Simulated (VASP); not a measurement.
# HgTe (P1) in VASP: single point with LDA

Aim: the single point of HgTe with LDA.

Everything below comes from runs of VASP 6.6.1. Logs are shortened: lines on timing, memory, paths and dates and some standing lists are left out, and cuts for length are marked.

### Step 1. The cell of the first run

The typed cell holds 2 atoms: a = 4.497 Å, b = 4.497 Å, c = 4.497 Å, α = 60.00°, β = 60.00°, γ = 60.00°.

### Step 2. Single point, LDA, non-collinear spin, typed start, spin-orbit coupling (atoms moved at random)

Input file INCAR:

```
PREC = Accurate
ENCUT = 520
EDIFF = 1E-6
ISMEAR = 0
SIGMA = 0.1
LREAL = False
LASPH = True
NELM = 150
ALGO = Normal
ISIF = 2
LWAVE = False
LCHARG = False
MAGMOM = 0.289 0.289 0.289 0 0 0
LORBIT = 11
LSORBIT = True
GGA_COMPAT = False
LORBMOM = True
NBANDS = 30
KPAR = 4
```

Input file KPOINTS:

```
Automatic mesh
0
Gamma
  6 6 6
```

Input file POSCAR:

```
HgTe
1.0
    0.0000000000      3.1800000000      3.1800000000
    3.1800000000      0.0000000000      3.1800000000
    3.1800000000      3.1800000000      0.0000000000
Hg Te
1 1
Direct
    0.0120790000      0.0093620000      0.0261970000
    0.4684320000      0.4996970000      0.5153110000
```

Potentials or basis: VASP PAW LDA potentials, release 64 (Hg, Te).

Run with:

```sh
> cat potpaw_LDA.64/Hg/POTCAR potpaw_LDA.64/Te/POTCAR > POTCAR
> mpirun -np 4 vasp_ncl > vasp.out
```

OUTCAR:

```text
PREC = Accurate
   ENCUT = 520
   EDIFF = 1E-6
   ISMEAR = 0
   LREAL = False
   LASPH = True
   NELM = 150
   ISIF = 2
   LORBIT = 11
   LSORBIT = True

 ion  position               nearest neighbor table
   1  0.012  0.009  0.026-   2 3.01   2 3.02   2 3.12   2 3.25   2 3.35   2 3.36
   2  0.468  0.500  0.515-   1 3.01   1 3.02   1 3.12   1 3.25   1 3.35   1 3.36

  LATTYP: Found a face centered cubic cell.
 ALAT       =     6.3600000000

  Lattice vectors:

 A1 = (   0.0000000000,   3.1800000000,   3.1800000000)
 A2 = (   3.1800000000,   0.0000000000,   3.1800000000)
 A3 = (   3.1800000000,   3.1800000000,   0.0000000000)

Analysis of symmetry for initial positions (statically):
=====================================================================
 Subroutine PRICEL returns:
 Original cell was already a primitive cell.

 Routine SETGRP: Setting up the symmetry group for a
 face centered cubic supercell.

 Subroutine GETGRP returns: Found  1 space group operations
 (whereof  1 operations were pure point group operations)
 out of a pool of 48 trial point group operations.

The static configuration has the point symmetry C_1 .

Analysis of symmetry for dynamics (positions and initial velocities):
=====================================================================
 Subroutine PRICEL returns:
 Original cell was already a primitive cell.

 Routine SETGRP: Setting up the symmetry group for a
 face centered cubic supercell.

 Subroutine GETGRP returns: Found  1 space group operations
 (whereof  1 operations were pure point group operations)
 out of a pool of 48 trial point group operations.

The dynamic configuration has the point symmetry C_1 .

Analysis of structural, dynamic, and magnetic symmetry:
=====================================================================
 Subroutine PRICEL returns:
 Original cell was already a primitive cell.

 Routine SETGRP: Setting up the symmetry group for a
 face centered cubic supercell.

 Subroutine GETGRP returns: Found  1 space group operations
 (whereof  1 operations were pure point group operations)
 out of a pool of 48 trial point group operations.

The overall configuration has the point symmetry C_1 .

 Subroutine INISYM returns: Found  1 space group operations
 (whereof  1 operations are pure point group operations),
 and found     1 'primitive' translations

----------------------------------------------------------------------------------------

                                     Primitive cell

  volume of cell :      64.3149

  direct lattice vectors                    reciprocal lattice vectors
     0.000000000  3.180000000  3.180000000    -0.157232704  0.157232704  0.157232704
     3.180000000  0.000000000  3.180000000     0.157232704 -0.157232704  0.157232704
     3.180000000  3.180000000  0.000000000     0.157232704  0.157232704 -0.157232704

  length of vectors
     4.497199128  4.497199128  4.497199128     0.272335033  0.272335033  0.272335033

  position of ions in fractional coordinates (direct lattice)
     0.012079000  0.009362000  0.026197000
     0.468432000  0.499697000  0.515311000

  ion indices of the primitive-cell ions
   primitive index   ion index
                 1           1
                 2           2

----------------------------------------------------------------------------------------

 KPOINTS: Automatic mesh

Automatic generation of k-mesh.
 Grid dimensions read from file:
 generate k-points for:    6    6    6

 Generating k-lattice:

  Cartesian coordinates                     Fractional coordinates (reciprocal lattice)
    -0.026205451  0.026205451  0.026205451     0.166666667  0.000000000  0.000000000
[... 94 lines left out ...]
 NGX is ok and might be reduce to    36
   NGX = 17   NGY = 17   NGZ = 17

 number of electron      18.0000000 magnetization       0.0000465      0.0000465      0.0000466

 number of electron      18.0000000 magnetization      -0.0000477     -0.0000482     -0.0000483

 Free energy of the ion-electron system (eV)
  ---------------------------------------------------
  ext. energy  EPLUGINS =         0.00000000
  ---------------------------------------------------
  free energy    TOTEN  =        -5.01618642 eV

  energy without entropy =       -5.00827422  energy(sigma->0) =       -5.01223032

 E-fermi :   2.8921     XC(G=0):  -9.5642

 val. band max:        2.8903888394   @ k =   0.5000  -0.3333  -0.3333
 cond. band min:       2.8923474227   @ k =  -0.1667   0.3333   0.0000
 fundamental gap:      0.0019585833
 Fermi energy:         2.8921262389

 k-point     1 :       0.0000    0.0000    0.0000
  band No.  band energies     occupation
      1      -8.4512      1.00000
      2      -8.4512      1.00000
      3      -4.4748      1.00000
      4      -4.4747      1.00000
      5      -4.4520      1.00000
      6      -4.4520      1.00000
[... 781 lines left out ...]
     29      11.9535      0.00000
     30      12.0432      0.00000

 [... further k-points ...]

------------------------ aborting loop because EDIFF is reached ----------------------------------------

  FORCE on cell =-STRESS in cart. coord.  units (eV):
  Direction    XX          YY          ZZ          XY          YZ          ZX
  --------------------------------------------------------------------------------------
  -------------------------------------------------------------------------------------
  Total       -3.0201278     -2.7399331     -2.7553004     -0.0021072     -0.0141857     -0.0018460
  in kB      -75.2358000    -68.2557409    -68.6385626     -0.0524931     -0.3533867     -0.0459861
  external PRESSURE =     -70.7100345 kB  Pullay stress =       0.0000000 kB

 VOLUME and BASIS-vectors are now :
 -----------------------------------------------------------------------------
  energy-cutoff  :      520.00
  volume of cell :       64.31
      direct lattice vectors                 reciprocal lattice vectors
     0.000000000  3.180000000  3.180000000    -0.157232704  0.157232704  0.157232704
     3.180000000  0.000000000  3.180000000     0.157232704 -0.157232704  0.157232704
     3.180000000  3.180000000  0.000000000     0.157232704  0.157232704 -0.157232704

 POSITION                                       TOTAL-FORCE (eV/Angst)
 -----------------------------------------------------------------------------------
      0.11308      0.12172      0.06818        -0.019729     -0.089414     -0.085466
      3.22773      3.12830      3.07865         0.019729      0.089414      0.085466
 -----------------------------------------------------------------------------------
    total drift:                                0.000022      0.000068      0.000054

  FREE ENERGIE OF THE ION-ELECTRON SYSTEM (eV)
  ---------------------------------------------------
  free  energy   TOTEN  =        -5.0161864215 eV

  energy  without entropy=       -5.0082742216  energy(sigma->0) =       -5.01223032

 orbital moment (x)

 # of ion     p       d       tot
 ----------------------------------------
  1         0.000  -0.000  -0.000
  2         0.000  -0.000   0.000
 ----------------------------------------
            0.000  -0.000   0.000

 orbital moment (y)

 # of ion     p       d       tot
 ----------------------------------------
  1         0.000  -0.000  -0.000
  2         0.000  -0.000   0.000
 ----------------------------------------
            0.000  -0.000   0.000

 orbital moment (z)

 # of ion     p       d       tot
 ----------------------------------------
  1         0.000  -0.000  -0.000
  2         0.000  -0.000   0.000
 ----------------------------------------
            0.000  -0.000   0.000

 Spin-Orbit-Coupling matrix elements

 Ion:    1  E_soc:     -0.5379908
 l=   1
     0.0000000    -0.0229472    -0.0224745
    -0.0229472     0.0000000    -0.0224486
    -0.0224745    -0.0224486     0.0000000
 l=   2
     0.0000000    -0.0137164     0.0000000    -0.0136616    -0.0533413
    -0.0137164     0.0000000    -0.0400142    -0.0137135    -0.0133360
     0.0000000    -0.0400142     0.0000000    -0.0399792     0.0000000
    -0.0136616    -0.0137135    -0.0399792     0.0000000    -0.0133629
    -0.0533413    -0.0133360     0.0000000    -0.0133629     0.0000000
 l=   3
     0.0000000     0.0000000     0.0000000     0.0000000     0.0000000     0.0000000     0.0000000
     0.0000000     0.0000000     0.0000000     0.0000000     0.0000000     0.0000000     0.0000000
     0.0000000     0.0000000     0.0000000     0.0000000     0.0000000     0.0000000     0.0000000
     0.0000000     0.0000000     0.0000000     0.0000000     0.0000000     0.0000000     0.0000000
     0.0000000     0.0000000     0.0000000     0.0000000     0.0000000     0.0000000     0.0000000
     0.0000000     0.0000000     0.0000000     0.0000000     0.0000000     0.0000000     0.0000000
     0.0000000     0.0000000     0.0000000     0.0000000     0.0000000     0.0000000     0.0000000

 Ion:    2  E_soc:     -0.3018712
 l=   1
     0.0000000    -0.0499266    -0.0503583
    -0.0499266     0.0000000    -0.0503803
    -0.0503583    -0.0503803     0.0000000
 l=   2
     0.0000000    -0.0000073     0.0000000    -0.0000073    -0.0000816
    -0.0000073     0.0000000    -0.0000642    -0.0000073    -0.0000215
     0.0000000    -0.0000642     0.0000000    -0.0000618     0.0000000
    -0.0000073    -0.0000073    -0.0000618     0.0000000    -0.0000195
    -0.0000816    -0.0000215     0.0000000    -0.0000195     0.0000000
 l=   3
     0.0000000     0.0000000     0.0000000     0.0000000     0.0000000     0.0000000     0.0000000
     0.0000000     0.0000000     0.0000000     0.0000000     0.0000000     0.0000000     0.0000000
     0.0000000     0.0000000     0.0000000     0.0000000     0.0000000     0.0000000     0.0000000
     0.0000000     0.0000000     0.0000000     0.0000000     0.0000000     0.0000000     0.0000000
     0.0000000     0.0000000     0.0000000     0.0000000     0.0000000     0.0000000     0.0000000
     0.0000000     0.0000000     0.0000000     0.0000000     0.0000000     0.0000000     0.0000000
     0.0000000     0.0000000     0.0000000     0.0000000     0.0000000     0.0000000     0.0000000

 total charge

# of ion       s       p       d       tot
------------------------------------------
    1        0.785   0.262   9.341  10.388
    2        1.412   1.834   0.024   3.270
--------------------------------------------------
tot          2.197   2.095   9.366  13.658

 magnetization (x)

# of ion       s       p       d       tot
------------------------------------------
    1       -0.000  -0.000  -0.000  -0.000
    2       -0.000   0.000  -0.000   0.000
--------------------------------------------------
tot         -0.000   0.000  -0.000  -0.000

 magnetization (y)

# of ion       s       p       d       tot
------------------------------------------
    1       -0.000  -0.000  -0.000  -0.000
    2       -0.000   0.000  -0.000   0.000
--------------------------------------------------
tot         -0.000   0.000  -0.000  -0.000

 magnetization (z)

# of ion       s       p       d       tot
------------------------------------------
    1       -0.000  -0.000  -0.000  -0.000
    2       -0.000   0.000  -0.000   0.000
--------------------------------------------------
tot         -0.000   0.000  -0.000  -0.000
```

It took 2.9 min on 4 MPI ranks of Intel Xeon 6975P-C (Granite Rapids), shared host; peak memory 0.73 GiB.

What came out:

| Quantity | Value |
| --- | --- |
| Free energy | -5.0162 eV |
| Pressure | -7.1 GPa |
| Largest force | 0.125 eV/Å |
| Net moment | 0.00 μB per cell |
| Valence electrons inside the program's atomic spheres | Hg 10.39; Te 3.27 |

Forces in eV/Å, atoms in the order of the input:
```
Hg  -0.020 -0.089 -0.085
Te   0.020  0.089  0.085
```

Moments on the atoms (μB; x, y, z):
```
Hg  0.00 0.00 0.00
Te  0.00 0.00 0.00
```

Caveat: the cell differs from its parent crystal (atoms moved at random); the cell stands under tension.
